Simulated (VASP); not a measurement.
# Bi2Te3 (Tellurobismuthite) (R-3m) in VASP: single point with LDA

Aim: the single point of Bi2Te3 (Tellurobismuthite) with LDA.

All numbers are computed with VASP 6.6.1; they aren't measurements. Logs are shortened: lines on timing, memory, paths and dates and some standing lists are left out, and cuts for length are marked.

**What was measured.**

“Vacancy and Antisite-Induced Ferromagnetism in Liquid-Phase Exfoliated Bi2Te3”, 2024, arxiv:2412.10539 quotes, for a bulk crystal of Bi2Te3: band gap 0.17 eV.

The results are compared with them further down.

## (1) The cell of the first run

It takes space group R-3m (No. 166, trigonal). Conventional cell: a = 4.386 Å, b = 4.386 Å, c = 30.497 Å, α = 90.00°, β = 90.00°, γ = 120.00°. Within 4.0 Å of Bi (site symmetry 3m) lie 6 Te at 3.06 to 3.24 Å. Te (site symmetry -3m) has 6 Bi at 3.24 Å within 4.3 Å. Within 4.0 Å of Te (site symmetry 3m) lie 3 Bi at 3.06 Å and 3 Te at 3.69 Å.

## (2) Single point, LDA

Contents of INCAR:

```
  ALGO = Normal
  EDIFF = 1E-7
  ENCUT = 520
  GGA = CA
  ISIF = 2
  ISMEAR = 0
  LASPH = True
  LCHARG = False
  LREAL = False
  LUSENCCL = False
  LWAVE = False
  NBANDS = 32
  NELM = 80
  PREC = Accurate
  SIGMA = 0.01
```

Contents of KPOINTS:

```
k-points
0
Gamma
  6 6 6
```

Contents of POSCAR:

```
Bi2Te3
1.0
    2.1930000000      1.2661291403     10.1656666667
   -2.1930000000      1.2661291403     10.1656666667
    0.0000000000     -2.5322582807     10.1656666667
Bi Te
2 3
Direct
    0.3995875457      0.3995875457      0.3995875457
    0.6004124543      0.6004124543      0.6004124543
    0.0000000000      0.0000000000      0.0000000000
    0.2105803109      0.2105803109      0.2105803109
    0.7894196891      0.7894196891      0.7894196891
```

Potentials or basis: VASP PAW LDA potentials, release 64 (Bi_d, Te).

Started as:

```bash
$ cat potpaw_LDA.64/Bi_d/POTCAR potpaw_LDA.64/Te/POTCAR > POTCAR
$ mpirun -np 1 vasp_std > vasp.out
```

OUTCAR:

```text
EDIFF = 1E-7
   ENCUT = 520
   GGA = CA
   ISIF = 2
   ISMEAR = 0
   LASPH = True
   LREAL = False
   NELM = 80
   PREC = Accurate

 ion  position               nearest neighbor table
   1  0.400  0.400  0.400-   5 3.06   5 3.06   5 3.06   3 3.24   3 3.24   3 3.24
   2  0.600  0.600  0.600-   4 3.06   4 3.06   4 3.06   3 3.24   3 3.24   3 3.24
   3  0.000  0.000  0.000-   2 3.24   1 3.24   2 3.24   2 3.24   1 3.24   1 3.24
   4  0.211  0.211  0.211-   2 3.06   2 3.06   2 3.06
   5  0.789  0.789  0.789-   1 3.06   1 3.06   1 3.06

  LATTYP: Found a trigonal (rhomboedric) cell.
 ALAT       =    10.4763118882
 COS(alpha) =     0.9123624111

  Lattice vectors:

 A1 = (   2.1930000000,   1.2661291403,  10.1656666667)
 A2 = (  -2.1930000000,   1.2661291403,  10.1656666667)
 A3 = (   0.0000000000,  -2.5322582807,  10.1656666667)

Analysis of symmetry for initial positions (statically):
=====================================================================
 Subroutine PRICEL returns:
 Original cell was already a primitive cell.

 Routine SETGRP: Setting up the symmetry group for a
 trigonal (rhombohedral) supercell.

 Subroutine GETGRP returns: Found 12 space group operations
 (whereof 12 operations were pure point group operations)
 out of a pool of 12 trial point group operations.

The static configuration has the point symmetry D_3d.

Analysis of symmetry for dynamics (positions and initial velocities):
=====================================================================
 Subroutine PRICEL returns:
 Original cell was already a primitive cell.

 Routine SETGRP: Setting up the symmetry group for a
 trigonal (rhombohedral) supercell.

 Subroutine GETGRP returns: Found 12 space group operations
 (whereof 12 operations were pure point group operations)
 out of a pool of 12 trial point group operations.

The dynamic configuration has the point symmetry D_3d.

 Subroutine INISYM returns: Found 12 space group operations
 (whereof 12 operations are pure point group operations),
 and found     1 'primitive' translations

----------------------------------------------------------------------------------------

                                     Primitive cell

  volume of cell :     169.3572

  direct lattice vectors                    reciprocal lattice vectors
     2.193000000  1.266129140 10.165666667     0.227998176  0.131634808  0.032790111
    -2.193000000  1.266129140 10.165666667    -0.227998176  0.131634808  0.032790111
     0.000000000 -2.532258281 10.165666667     0.000000000 -0.263269617  0.032790111

  length of vectors
    10.476311888 10.476311888 10.476311888     0.265303755  0.265303755  0.265303755

  position of ions in fractional coordinates (direct lattice)
     0.399587546  0.399587546  0.399587546
     0.600412454  0.600412454  0.600412454
     0.000000000  0.000000000  0.000000000
     0.210580311  0.210580311  0.210580311
     0.789419689  0.789419689  0.789419689

  ion indices of the primitive-cell ions
   primitive index   ion index
                 1           1
                 2           2
                 3           3
                 4           4
                 5           5

----------------------------------------------------------------------------------------

 KPOINTS: k-points

Automatic generation of k-mesh.
 Grid dimensions read from file:
 generate k-points for:    6    6    6

 Generating k-lattice:

  Cartesian coordinates                     Fractional coordinates (reciprocal lattice)
     0.037999696  0.021939135  0.005465018     0.166666667  0.000000000  0.000000000
    -0.037999696  0.021939135  0.005465018     0.000000000  0.166666667  0.000000000
     0.000000000 -0.043878269  0.005465018     0.000000000  0.000000000  0.166666667

  Length of vectors
     0.044217292  0.044217292  0.044217292

  Shift w.r.t. Gamma in fractional coordinates (k-lattice)
     0.000000000  0.000000000  0.000000000

 Subroutine IBZKPT returns following result:
 ===========================================

 Found     32 irreducible k-points:

 Following reciprocal coordinates:
            Coordinates               Weight
  0.000000  0.000000  0.000000      1.000000
  0.166667  0.000000  0.000000      6.000000
  0.333333  0.000000  0.000000      6.000000
  0.500000  0.000000  0.000000      3.000000
  0.166667  0.166667  0.000000      6.000000
  0.333333  0.166667  0.000000     12.000000
[... 16 lines left out ...]
  0.500000  0.500000  0.166667      6.000000
 -0.333333  0.500000  0.166667     12.000000
 [... further k-points ...]
   k-points           NKPTS =     32   k-points in BZ     NKDIM =     32   number of bands    NBANDS=     32
   number of dos      NEDOS =    301   number of ions     NIONS =      5
   total plane-waves  NPLWV = 512000
   dimension x,y,z NGX =    80 NGY =   80 NGZ =   80
   dimension x,y,z NGXF=   160 NGYF=  160 NGZF=  160
   ions per type =               2   3
   NGX,Y,Z   is equivalent  to a cutoff of  12.69, 12.69, 12.69 a.u.
   NGXF,Y,Z  is equivalent  to a cutoff of  25.39, 25.39, 25.39 a.u.
 SYSTEM =  unknown system
   PREC   = accura    normal or accurate (medium, high low for compatibility)
   ISTART =      0    job   : 0-new  1-cont  2-samecut
   ICHARG =      2    charge: 1-file 2-atom 10-const
   ISPIN  =      1    spin polarized calculation?
   LNONCOLLINEAR =      F non collinear calculations
   LSORBIT =      F    spin-orbit coupling
   LASPH  =      T    aspherical Exc in radial PAW
   ENCUT  =  520.0 eV  38.22 Ry    6.18 a.u.  19.48 19.48 19.48*2*pi/ulx,y,z
   NELM   =     80;   NELMIN=  2; NELMDL= -5     # of ELM steps
   EDIFF  = 0.1E-06   stopping-criterion for ELM
   LREAL  =      F    real-space projection
   EDIFFG = 0.1E-05   stopping-criterion for IOM
   NSW    =      0    number of steps for IOM
   IBRION =     -1    ionic relax: 0-MD 1-quasi-New 2-CG
   NFREE  =      0    steps in history (QN), initial steepest desc. (CG)
   ISIF   =      2    stress and relaxation
   ISYM   =      2    0-nonsym 1-usesym 2-fastsym
   POTIM  = 0.5000    time-step for ionic-motion
   TEBEG  =    0.0;   TEEND  =   0.0 temperature during run
   PSTRESS=    0.0 pullay stress
   NELECT =      48.0000    total number of electrons
   NUPDOWN=      -1.0000    fix difference up-down
   EMIN   =  10.00;   EMAX   =-10.00  energy-range for DOS
   EFERMI =   0.00;   METHOD = LEGACY
   ISMEAR =     0;   SIGMA  =   0.01  broadening in eV -4-tet -1-fermi 0-gaus
   EFERMI_NEDOS =   21; number of points for ismear=-14 and -15
   IALGO  =     38    algorithm
   IMIX   =      4    mixing-type and parameters
     AMIX     =   0.40;   BMIX     =  1.00
     AMIX_MAG =   1.60;   BMIX_MAG =  1.00
  volume/ion in A,a.u.               =      33.87       228.58
  Fermi-wavevector in a.u.,A,eV,Ry     =   1.075360  2.032136 15.733774  1.156400
  Thomas-Fermi vector in A             =   2.211215
   LORBIT       =      0    0 simple, 1 ext, 2 COOP (PROOUT), +10 PAW based schemes
   GGA     = CA    functional components
   LHFCALC =     F    Hartree Fock is set to
   AEXX    =    0.0000 exact exchange contribution
   IVDW    =     0    specifies the selected vdW correction
   LEPSILON=     F    determine dielectric tensor
   LRPA    =     F    only Hartree local field effects (RPA)
 non-spin polarized calculation
 Gauss-broadening in eV      SIGMA  =   0.01
  energy-cutoff  :      520.00
  volume of cell :      169.36
 maximum number of plane-waves:      4580
 NGX is ok and might be reduce to    80
   NGX = 39   NGY = 39   NGZ = 39

 number of electron      48.0000002 magnetization

 Free energy of the ion-electron system (eV)
  ---------------------------------------------------
  ext. energy  EPLUGINS =         0.00000000
  ---------------------------------------------------
  free energy    TOTEN  =       -21.58239963 eV

  energy without entropy =      -21.58239963  energy(sigma->0) =      -21.58239963

 E-fermi :   6.1019     XC(G=0):  -9.5747

 val. band max:        6.0001650910   @ k =   0.0000   0.0000   0.0000
 cond. band min:       6.1994596246   @ k =   0.0000   0.0000   0.0000
 fundamental gap:      0.1992945336
 Fermi energy:         6.1018811911

 k-point     1 :       0.0000    0.0000    0.0000
  band No.  band energies     occupation
      1     -17.1175      2.00000
      2     -17.1175      2.00000
      3     -17.1159      2.00000
      4     -17.1159      2.00000
      5     -17.1039      2.00000
      6     -17.1025      2.00000
[... 24 lines left out ...]
     31      10.8453      0.00000
     32      11.3653      0.00000

 k-point     2 :       0.1667    0.0000    0.0000
  band No.  band energies     occupation
      1     -17.1200      2.00000
      2     -17.1181      2.00000
      3     -17.1152      2.00000
      4     -17.1136      2.00000
      5     -17.1032      2.00000
      6     -17.1014      2.00000
[... 24 lines left out ...]
     31      10.1440      0.00000
     32      10.9884      0.00000

 k-point     3 :       0.3333    0.0000    0.0000
  band No.  band energies     occupation
      1     -17.1257      2.00000
      2     -17.1230      2.00000
      3     -17.1126      2.00000
      4     -17.1104      2.00000
      5     -17.1055      2.00000
      6     -17.1033      2.00000
[... 24 lines left out ...]
     31      10.1356      0.00000
     32      11.1774      0.00000

 k-point     4 :       0.5000    0.0000    0.0000
  band No.  band energies     occupation
      1     -17.1288      2.00000
      2     -17.1256      2.00000
      3     -17.1122      2.00000
      4     -17.1095      2.00000
      5     -17.1067      2.00000
      6     -17.1044      2.00000
[... 24 lines left out ...]
     31       9.6110      0.00000
     32      10.8368      0.00000

 k-point     5 :       0.1667    0.1667    0.0000
  band No.  band energies     occupation
      1     -17.1200      2.00000
      2     -17.1181      2.00000
      3     -17.1152      2.00000
      4     -17.1136      2.00000
      5     -17.1032      2.00000
      6     -17.1014      2.00000
[... 584 lines left out ...]
     31      10.6151      0.00000
     32      10.8025      0.00000

 k-point    22 :      -0.1667    0.3333    0.1667
  band No.  band energies     occupation
      1     -17.1254      2.00000
      2     -17.1230      2.00000
      3     -17.1145      2.00000
      4     -17.1117      2.00000
      5     -17.1041      2.00000
      6     -17.1023      2.00000
[... 24 lines left out ...]
     31       9.9651      0.00000
     32      11.7789      0.00000

 k-point    23 :       0.5000    0.5000    0.1667
  band No.  band energies     occupation
      1     -17.1257      2.00000
      2     -17.1230      2.00000
      3     -17.1126      2.00000
      4     -17.1104      2.00000
      5     -17.1055      2.00000
      6     -17.1033      2.00000
[... 24 lines left out ...]
     31      10.0831      0.00000
     32      10.9724      0.00000

 k-point    24 :      -0.3333    0.5000    0.1667
  band No.  band energies     occupation
      1     -17.1254      2.00000
      2     -17.1231      2.00000
      3     -17.1145      2.00000
      4     -17.1117      2.00000
      5     -17.1042      2.00000
      6     -17.1023      2.00000
[... 24 lines left out ...]
     31      10.6825      0.00000
     32      11.2849      0.00000

 [... further k-points ...]
[... 5 lines left out ...]
  --------------------------------------------------------------------------------------
  -------------------------------------------------------------------------------------
  Total       -1.3419909     -1.3419909     -1.5399449      0.0000000      0.0000000      0.0000000
  in kB      -12.6956927    -12.6956927    -14.5684053      0.0000000      0.0000000      0.0000000
  external PRESSURE =     -13.3199302 kB  Pullay stress =       0.0000000 kB

 VOLUME and BASIS-vectors are now :
 -----------------------------------------------------------------------------
  energy-cutoff  :      520.00
  volume of cell :      169.36
      direct lattice vectors                 reciprocal lattice vectors
     2.193000000  1.266129140 10.165666667     0.227998176  0.131634808  0.032790111
    -2.193000000  1.266129140 10.165666667    -0.227998176  0.131634808  0.032790111
     0.000000000 -2.532258281 10.165666667     0.000000000 -0.263269617  0.032790111

 POSITION                                       TOTAL-FORCE (eV/Angst)
 -----------------------------------------------------------------------------------
      0.00000     -0.00000     12.18622         0.000000      0.000000     -0.001152
      0.00000     -0.00000     18.31078         0.000000     -0.000000      0.001152
      0.00000      0.00000      0.00000         0.000000      0.000000     -0.000000
      0.00000     -0.00000      6.42207         0.000000     -0.000000      0.029138
      0.00000     -0.00000     24.07493         0.000000      0.000000     -0.029138
 -----------------------------------------------------------------------------------
    total drift:                               -0.000000     -0.000000     -0.000000

  FREE ENERGIE OF THE ION-ELECTRON SYSTEM (eV)
  ---------------------------------------------------
  free  energy   TOTEN  =       -21.5823996259 eV

  energy  without entropy=      -21.5823996259  energy(sigma->0) =      -21.58239963
```

It took 1.7 min on 1 × NVIDIA H100 80GB with 1 thread of AMD EPYC 7R13 (Zen 3), shared host; peak memory 1.8 GiB.

What came out:

```
Free energy            : -21.5824 eV
Pressure               : -1.3 GPa
Largest force          : 0.029 eV/Å
Band gap on the k mesh : 0.20 eV, direct
```

Forces on the atoms (eV/Å):
```
Bi   0.000  0.000 -0.001
Bi   0.000  0.000  0.001
Te   0.000  0.000  0.000
Te   0.000  0.000  0.029
Te   0.000  0.000 -0.029
```

Stress tensor (GPa, compression positive):
```
-1.27  0.00  0.00
 0.00 -1.27  0.00
 0.00  0.00 -1.46
```

Caveat: spin-orbit coupling is left out, which moves the levels of the heavy elements.

## (3) Against experiment

Step 2. A measured gap of Bi2Te3 is 0.17 eV (quoted in “Vacancy and Antisite-Induced Ferromagnetism in Liquid-Phase Exfoliated Bi2Te3”, 2024, arxiv:2412.10539); the calculated 0.20 eV misses it by +0.03 eV. Spin-orbit coupling on Bi, Te is left out. The value is that of LDA on a finite k mesh, which can miss the band edges, without temperature or zero-point motion.
